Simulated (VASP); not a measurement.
# CSO (R3m) in VASP: a series of runs

The runs below take CSO through single point, with PBEsol.

Everything below comes from runs of VASP 6.6.1. Logs are shortened: lines on timing, memory, paths and dates and some standing lists are left out, and cuts for length are marked.

### 1 The cell of the first run

The structure is trigonal, space group R3m (No. 160). Conventional cell: a = 6.588 Å, b = 6.588 Å, c = 6.222 Å, α = 90.00°, β = 90.00°, γ = 120.00°. Within 1.6 Å of C (site symmetry 3m) lie 1 O at 1.21 Å and 1 S at 1.60 Å. Within 2.1 Å of S (site symmetry 3m) lie 1 C at 1.60 Å. Within 1.6 Å of O (site symmetry 3m) lie 1 C at 1.21 Å.

### 2 Single point, PBEsol (strain +0.000 along x and y, +0.025 along z)

Contents of INCAR:

```
SYSTEM = CSO
  PREC = Accurate
  ENCUT = 600
  EDIFF = 1E-6
  ISMEAR = 0
  SIGMA = 0.05
  LREAL = .FALSE.
  LASPH = .TRUE.
  NELM = 120
  ALGO = Normal
  ISIF = 2
  LWAVE = .FALSE.
  LCHARG = .FALSE.
  GGA = PS
  NBANDS = 15
  GGA_COMPAT = .FALSE.
```

Contents of KPOINTS:

```
Automatic mesh
0
G
  6 6 6
  0 0 0
```

Contents of POSCAR:

```
CSO
1.0
    3.2939890256      1.9017854507      2.0741075676
   -3.2939890256      1.9017854507      2.0741075676
    0.0000000000     -3.8035709013      2.0741075677
C S O
1 1 1
Direct
    0.7977030000      0.7977030000      0.7977030000
    0.5410040000      0.5410040000      0.5410040000
    0.9914930000      0.9914930000      0.9914930000
```

Potentials or basis: VASP PAW PBE potentials, release 64 (C, S, O).

Run with:

```bash
$ cat potpaw_PBE.64/C/POTCAR potpaw_PBE.64/S/POTCAR potpaw_PBE.64/O/POTCAR > POTCAR
$ mpirun -np 1 vasp_std > vasp.out
```

OUTCAR:

```text
SYSTEM = CSO
   PREC = Accurate
   ENCUT = 600
   EDIFF = 1E-6
   ISMEAR = 0
   LREAL = .FALSE.
   LASPH = .TRUE.
   NELM = 120
   ISIF = 2
   GGA = PS

 ion  position               nearest neighbor table
   1  0.798  0.798  0.798-   3 1.21   2 1.60
   2  0.541  0.541  0.541-   1 1.60
   3  0.991  0.991  0.991-   1 1.21

  LATTYP: Found a trigonal (rhomboedric) cell.
 ALAT       =     4.3323289122
 COS(alpha) =    -0.1561959652

  Lattice vectors:

 A1 = (   3.2939890256,   1.9017854507,   2.0741075676)
 A2 = (  -3.2939890256,   1.9017854507,   2.0741075676)
 A3 = (   0.0000000000,  -3.8035709013,   2.0741075677)

Analysis of symmetry for initial positions (statically):
=====================================================================
 Subroutine PRICEL returns:
 Original cell was already a primitive cell.

 Routine SETGRP: Setting up the symmetry group for a
 trigonal (rhombohedral) supercell.

 Subroutine GETGRP returns: Found  6 space group operations
 (whereof  6 operations were pure point group operations)
 out of a pool of 12 trial point group operations.

The static configuration has the point symmetry C_3v.

Analysis of symmetry for dynamics (positions and initial velocities):
=====================================================================
 Subroutine PRICEL returns:
 Original cell was already a primitive cell.

 Routine SETGRP: Setting up the symmetry group for a
 trigonal (rhombohedral) supercell.

 Subroutine GETGRP returns: Found  6 space group operations
 (whereof  6 operations were pure point group operations)
 out of a pool of 12 trial point group operations.

The dynamic configuration has the point symmetry C_3v.

 Subroutine INISYM returns: Found  6 space group operations
 (whereof  6 operations are pure point group operations),
 and found     1 'primitive' translations

----------------------------------------------------------------------------------------

                                     Primitive cell

  volume of cell :      77.9590

  direct lattice vectors                    reciprocal lattice vectors
     3.293989026  1.901785451  2.074107568     0.151791641  0.087636945  0.160711690
    -3.293989026  1.901785451  2.074107568    -0.151791641  0.087636945  0.160711690
     0.000000000 -3.803570901  2.074107568     0.000000000 -0.175273890  0.160711690

  length of vectors
     4.332328912  4.332328912  4.332328912     0.237800723  0.237800723  0.237800723

  position of ions in fractional coordinates (direct lattice)
     0.797703000  0.797703000  0.797703000
     0.541004000  0.541004000  0.541004000
     0.991493000  0.991493000  0.991493000

  ion indices of the primitive-cell ions
   primitive index   ion index
                 1           1
                 2           2
                 3           3

----------------------------------------------------------------------------------------

 KPOINTS: Automatic mesh

Automatic generation of k-mesh.
 Grid dimensions read from file:
 generate k-points for:    6    6    6

 Generating k-lattice:

  Cartesian coordinates                     Fractional coordinates (reciprocal lattice)
     0.025298607  0.014606157  0.026785282     0.166666667  0.000000000  0.000000000
    -0.025298607  0.014606157  0.026785282     0.000000000  0.166666667  0.000000000
     0.000000000 -0.029212315  0.026785282     0.000000000  0.000000000  0.166666667

  Length of vectors
     0.039633454  0.039633454  0.039633454

  Shift w.r.t. Gamma in fractional coordinates (k-lattice)
     0.000000000  0.000000000  0.000000000

 Subroutine IBZKPT returns following result:
 ===========================================

 Found     32 irreducible k-points:

 Following reciprocal coordinates:
            Coordinates               Weight
  0.000000  0.000000  0.000000      1.000000
  0.166667  0.000000 -0.000000      6.000000
  0.333333  0.000000 -0.000000      6.000000
  0.500000  0.000000 -0.000000      3.000000
  0.166667  0.166667 -0.000000      6.000000
  0.333333  0.166667 -0.000000     12.000000
[... 16 lines left out ...]
  0.500000  0.500000  0.166667      6.000000
 -0.333333  0.500000  0.166667     12.000000
 [... further k-points ...]
   k-points           NKPTS =     32   k-points in BZ     NKDIM =     32   number of bands    NBANDS=     15
   number of dos      NEDOS =    301   number of ions     NIONS =      3
   total plane-waves  NPLWV =  46656
   dimension x,y,z NGX =    36 NGY =   36 NGZ =   36
   dimension x,y,z NGXF=    72 NGYF=   72 NGZF=   72
   ions per type =               1   1   1
   NGX,Y,Z   is equivalent  to a cutoff of  13.81, 13.81, 13.81 a.u.
   NGXF,Y,Z  is equivalent  to a cutoff of  27.63, 27.63, 27.63 a.u.
 SYSTEM =  CSO
   PREC   = accura    normal or accurate (medium, high low for compatibility)
   ISTART =      0    job   : 0-new  1-cont  2-samecut
   ICHARG =      2    charge: 1-file 2-atom 10-const
   ISPIN  =      1    spin polarized calculation?
   LNONCOLLINEAR =      F non collinear calculations
   LSORBIT =      F    spin-orbit coupling
   LASPH  =      T    aspherical Exc in radial PAW
   ENCUT  =  600.0 eV  44.10 Ry    6.64 a.u.   8.65  8.65  8.65*2*pi/ulx,y,z
   NELM   =    120;   NELMIN=  2; NELMDL= -5     # of ELM steps
   EDIFF  = 0.1E-05   stopping-criterion for ELM
   LREAL  =      F    real-space projection
   EDIFFG = 0.1E-04   stopping-criterion for IOM
   NSW    =      0    number of steps for IOM
   IBRION =     -1    ionic relax: 0-MD 1-quasi-New 2-CG
   NFREE  =      0    steps in history (QN), initial steepest desc. (CG)
   ISIF   =      2    stress and relaxation
   ISYM   =      2    0-nonsym 1-usesym 2-fastsym
   POTIM  = 0.5000    time-step for ionic-motion
   TEBEG  =    0.0;   TEEND  =   0.0 temperature during run
   PSTRESS=    0.0 pullay stress
   NELECT =      16.0000    total number of electrons
   NUPDOWN=      -1.0000    fix difference up-down
   EMIN   =  10.00;   EMAX   =-10.00  energy-range for DOS
   EFERMI =   0.00;   METHOD = LEGACY
   ISMEAR =     0;   SIGMA  =   0.05  broadening in eV -4-tet -1-fermi 0-gaus
   EFERMI_NEDOS =   21; number of points for ismear=-14 and -15
   IALGO  =     38    algorithm
   IMIX   =      4    mixing-type and parameters
     AMIX     =   0.40;   BMIX     =  1.00
     AMIX_MAG =   1.60;   BMIX_MAG =  1.00
  volume/ion in A,a.u.               =      25.99       175.36
  Fermi-wavevector in a.u.,A,eV,Ry     =   0.965664  1.824841 12.687531  0.932507
  Thomas-Fermi vector in A             =   2.095400
   LORBIT       =      0    0 simple, 1 ext, 2 COOP (PROOUT), +10 PAW based schemes
   GGA     = PS    functional components
   LHFCALC =     F    Hartree Fock is set to
   AEXX    =    0.0000 exact exchange contribution
   IVDW    =     0    specifies the selected vdW correction
   LEPSILON=     F    determine dielectric tensor
   LRPA    =     F    only Hartree local field effects (RPA)
 non-spin polarized calculation
 Gauss-broadening in eV      SIGMA  =   0.05
  energy-cutoff  :      600.00
  volume of cell :       77.96
 maximum number of plane-waves:      2630
 NGX is ok and might be reduce to    36
   NGX = 17   NGY = 17   NGZ = 17

 number of electron      15.9999996 magnetization

 Free energy of the ion-electron system (eV)
  ---------------------------------------------------
  ext. energy  EPLUGINS =         0.00000000
  ---------------------------------------------------
  free energy    TOTEN  =       -20.50605452 eV

  energy without entropy =      -20.50605452  energy(sigma->0) =      -20.50605452

 E-fermi :  -2.5364     XC(G=0):  -6.7393

 val. band max:       -2.7624339375   @ k =   0.5000   0.0000  -0.0000
 cond. band min:       1.9244869776   @ k =  -0.1667   0.1667   0.0000
 fundamental gap:      4.6869209151
 Fermi energy:        -2.5364223868

 k-point     1 :       0.0000    0.0000    0.0000
  band No.  band energies     occupation
      1     -23.5039      2.00000
      2     -15.8360      2.00000
      3      -9.1595      2.00000
      4      -6.8228      2.00000
      5      -6.6417      2.00000
      6      -6.6417      2.00000
      7      -2.9064      2.00000
      8      -2.9064      2.00000
      9       1.9284      0.00000
     10       1.9284      0.00000
     11       2.6630      0.00000
     12       5.5427      0.00000
     13       8.8189      0.00000
     14       8.8189      0.00000
     15      10.3211      0.00000

 k-point     2 :       0.1667    0.0000   -0.0000
  band No.  band energies     occupation
      1     -23.5019      2.00000
      2     -15.8331      2.00000
      3      -9.0894      2.00000
      4      -6.9551      2.00000
      5      -6.6905      2.00000
      6      -6.6450      2.00000
      7      -2.9797      2.00000
      8      -2.8711      2.00000
      9       1.9447      0.00000
     10       2.0298      0.00000
     11       3.0983      0.00000
     12       5.5227      0.00000
     13       8.3406      0.00000
     14       8.6296      0.00000
     15      10.0163      0.00000

 k-point     3 :       0.3333    0.0000   -0.0000
  band No.  band energies     occupation
      1     -23.4977      2.00000
      2     -15.8273      2.00000
      3      -8.9212      2.00000
      4      -7.2502      2.00000
      5      -6.7761      2.00000
      6      -6.6513      2.00000
      7      -3.1163      2.00000
      8      -2.7992      2.00000
      9       1.9753      0.00000
     10       2.3046      0.00000
     11       4.0796      0.00000
     12       5.4991      0.00000
     13       7.5190      0.00000
     14       7.6973      0.00000
     15      10.1420      0.00000

 k-point     4 :       0.5000    0.0000   -0.0000
  band No.  band energies     occupation
      1     -23.4955      2.00000
      2     -15.8244      2.00000
      3      -8.8145      2.00000
      4      -7.4188      2.00000
      5      -6.8163      2.00000
      6      -6.6543      2.00000
      7      -3.1803      2.00000
      8      -2.7624      2.00000
      9       1.9894      0.00000
     10       2.4563      0.00000
     11       4.8581      0.00000
     12       5.5118      0.00000
     13       6.5751      0.00000
     14       7.4479      0.00000
     15      10.0839      0.00000
[... 307 lines left out ...]
 k-point    22 :      -0.1667    0.3333    0.1667
  band No.  band energies     occupation
      1     -23.4945      2.00000
      2     -15.8098      2.00000
      3      -8.9380      2.00000
      4      -7.2259      2.00000
      5      -6.8280      2.00000
      6      -6.7390      2.00000
      7      -3.1182      2.00000
      8      -2.8870      2.00000
      9       2.0895      0.00000
     10       2.4026      0.00000
     11       4.3709      0.00000
     12       5.4974      0.00000
     13       7.1968      0.00000
     14       8.3577      0.00000
     15       8.6249      0.00000

 k-point    23 :       0.5000    0.5000    0.1667
  band No.  band energies     occupation
      1     -23.4881      2.00000
      2     -15.7672      2.00000
      3      -9.1011      2.00000
      4      -7.0908      2.00000
      5      -7.0032      2.00000
      6      -6.7844      2.00000
      7      -3.0124      2.00000
      8      -3.0017      2.00000
      9       2.1356      0.00000
     10       2.3859      0.00000
     11       4.0585      0.00000
     12       6.1780      0.00000
     13       7.5598      0.00000
     14       8.2957      0.00000
     15       9.2110      0.00000

 k-point    24 :      -0.3333    0.5000    0.1667
  band No.  band energies     occupation
      1     -23.4895      2.00000
      2     -15.7840      2.00000
      3      -8.9495      2.00000
      4      -7.2214      2.00000
      5      -6.9911      2.00000
      6      -6.7758      2.00000
      7      -3.1191      2.00000
      8      -2.9713      2.00000
      9       2.2259      0.00000
     10       2.5097      0.00000
     11       4.4569      0.00000
     12       6.0758      0.00000
     13       7.1034      0.00000
     14       7.7350      0.00000
     15       9.0795      0.00000

 [... further k-points ...]

------------------------ aborting loop because EDIFF is reached ----------------------------------------

  FORCE on cell =-STRESS in cart. coord.  units (eV):
  Direction    XX          YY          ZZ          XY          YZ          ZX
  --------------------------------------------------------------------------------------
  -------------------------------------------------------------------------------------
  Total       -0.0719859     -0.0719859     -6.7339795      0.0000000     -0.0000000     -0.0000000
  in kB       -1.4794220     -1.4794220   -138.3936535      0.0000000     -0.0000000     -0.0000000
  external PRESSURE =     -47.1174992 kB  Pullay stress =       0.0000000 kB

 VOLUME and BASIS-vectors are now :
 -----------------------------------------------------------------------------
  energy-cutoff  :      600.00
  volume of cell :       77.96
      direct lattice vectors                 reciprocal lattice vectors
     3.293989026  1.901785451  2.074107568     0.151791641  0.087636945  0.160711690
    -3.293989026  1.901785451  2.074107568    -0.151791641  0.087636945  0.160711690
     0.000000000 -3.803570901  2.074107568     0.000000000 -0.175273890  0.160711690

 POSITION                                       TOTAL-FORCE (eV/Angst)
 -----------------------------------------------------------------------------------
      0.00000      0.00000      4.96357         0.000000      0.000000      1.030570
      0.00000      0.00000      3.36630         0.000000      0.000000      1.885658
      0.00000      0.00000      6.16939         0.000000     -0.000000     -2.916227
 -----------------------------------------------------------------------------------
    total drift:                                0.000000     -0.000000     -0.000593

  FREE ENERGIE OF THE ION-ELECTRON SYSTEM (eV)
  ---------------------------------------------------
  free  energy   TOTEN  =       -20.5060545184 eV

  energy  without entropy=      -20.5060545184  energy(sigma->0) =      -20.50605452
```

Wall time 26 s (1 thread of Intel Xeon 8481C, shared host); peak memory 0.22 GiB.

Results:

- Free energy: -20.5061 eV
- Pressure: -4.7 GPa
- Largest force: 2.916 eV/Å
- Band gap on the k mesh: 4.69 eV (least direct gap 4.75 eV)

Forces in eV/Å, atoms in the order of the input:
```
C    0.000  0.000  1.031
S    0.000  0.000  1.886
O    0.000  0.000 -2.916
```

Stress tensor (GPa, compression positive):
```
 -0.15   0.00   0.00
  0.00  -0.15   0.00
  0.00   0.00 -13.84
```

Caveat: the cell differs from its parent crystal (strain +0.000 along x and y, +0.025 along z); the stress differs along the axes, from -14 to -0 GPa; this functional lacks dispersion, which holds the molecules together, so the pressure and a relaxed volume are unreliable; the PAW data sets were made with another functional, which shifts forces and pressure a little. A k mesh can miss the band edges.

### 3 Single point, PBEsol (strain +0.025 along x and y, +0.000 along z)

Contents of INCAR:

```
  ALGO = Normal
  EDIFF = 1E-6
  ENCUT = 600
  GGA = PS
  GGA_COMPAT = F
  ISIF = 2
  ISMEAR = 0
  LASPH = T
  LCHARG = F
  LREAL = F
  LWAVE = F
  NBANDS = 15
  NELM = 120
  PREC = Accurate
  SIGMA = 0.05
```

Contents of KPOINTS:

```
k-points
0
Gamma
  6 6 6
```

Contents of POSCAR:

```
CSO
1.0
    3.3763387513      1.9493300869      2.0235195782
   -3.3763387513      1.9493300869      2.0235195782
    0.0000000000     -3.8986601738      2.0235195782
C S O
1 1 1
Direct
    0.7977030000      0.7977030000      0.7977030000
    0.5410040000      0.5410040000      0.5410040000
    0.9914930000      0.9914930000      0.9914930000
```

Potentials or basis: VASP PAW PBE potentials, release 64 (C, S, O).

Run with:

```bash
$ cat potpaw_PBE.64/C/POTCAR potpaw_PBE.64/S/POTCAR potpaw_PBE.64/O/POTCAR > POTCAR
$ mpirun -np 1 vasp_std > vasp.out
```

It took 35 s on 1 thread of Intel Xeon 8481C, shared host; peak memory 0.22 GiB.

The run converged. Its results:

```yaml
Free_energy: -20.5947 eV
Pressure: -0.5 GPa
Largest_force: 0.219 eV/Å
Band_gap_on_the_k_mesh: 4.96 eV (least direct gap 5.07 eV)
```

Forces on the atoms (eV/Å):
```
C    0.000  0.000  0.115
S    0.000  0.000  0.105
O    0.000  0.000 -0.219
```

Stress tensor (GPa, compression positive):
```
-0.20  0.00  0.00
 0.00 -0.20  0.00
 0.00  0.00 -1.15
```

Levels at points of the mesh, in eV from the valence-band top:
```tsv
k point	band 5	band 6	band 7	band 8	band 9	band 10	band 11	band 12
(0.00, 0.00, 0.00)	-4.12	-4.00	-0.10	-0.10	5.01	5.01	5.61	8.56
(0.50, 0.00, 0.00)	-4.23	-4.13	-0.38	0.00	5.16	5.51	7.91	8.51
(0.50, 0.50, 0.00)	-4.21	-4.06	-0.16	-0.11	5.03	5.29	7.12	8.79
(0.50, 0.50, 0.50)	-4.40	-4.40	-0.43	-0.43	5.68	5.68	7.73	9.53
```

Caveat: the cell differs from its parent crystal (strain +0.025 along x and y, +0.000 along z); this functional lacks dispersion, which holds the molecules together, so the pressure and a relaxed volume are unreliable; the PAW data sets were made with another functional, which shifts forces and pressure a little. A k mesh can miss the band edges.
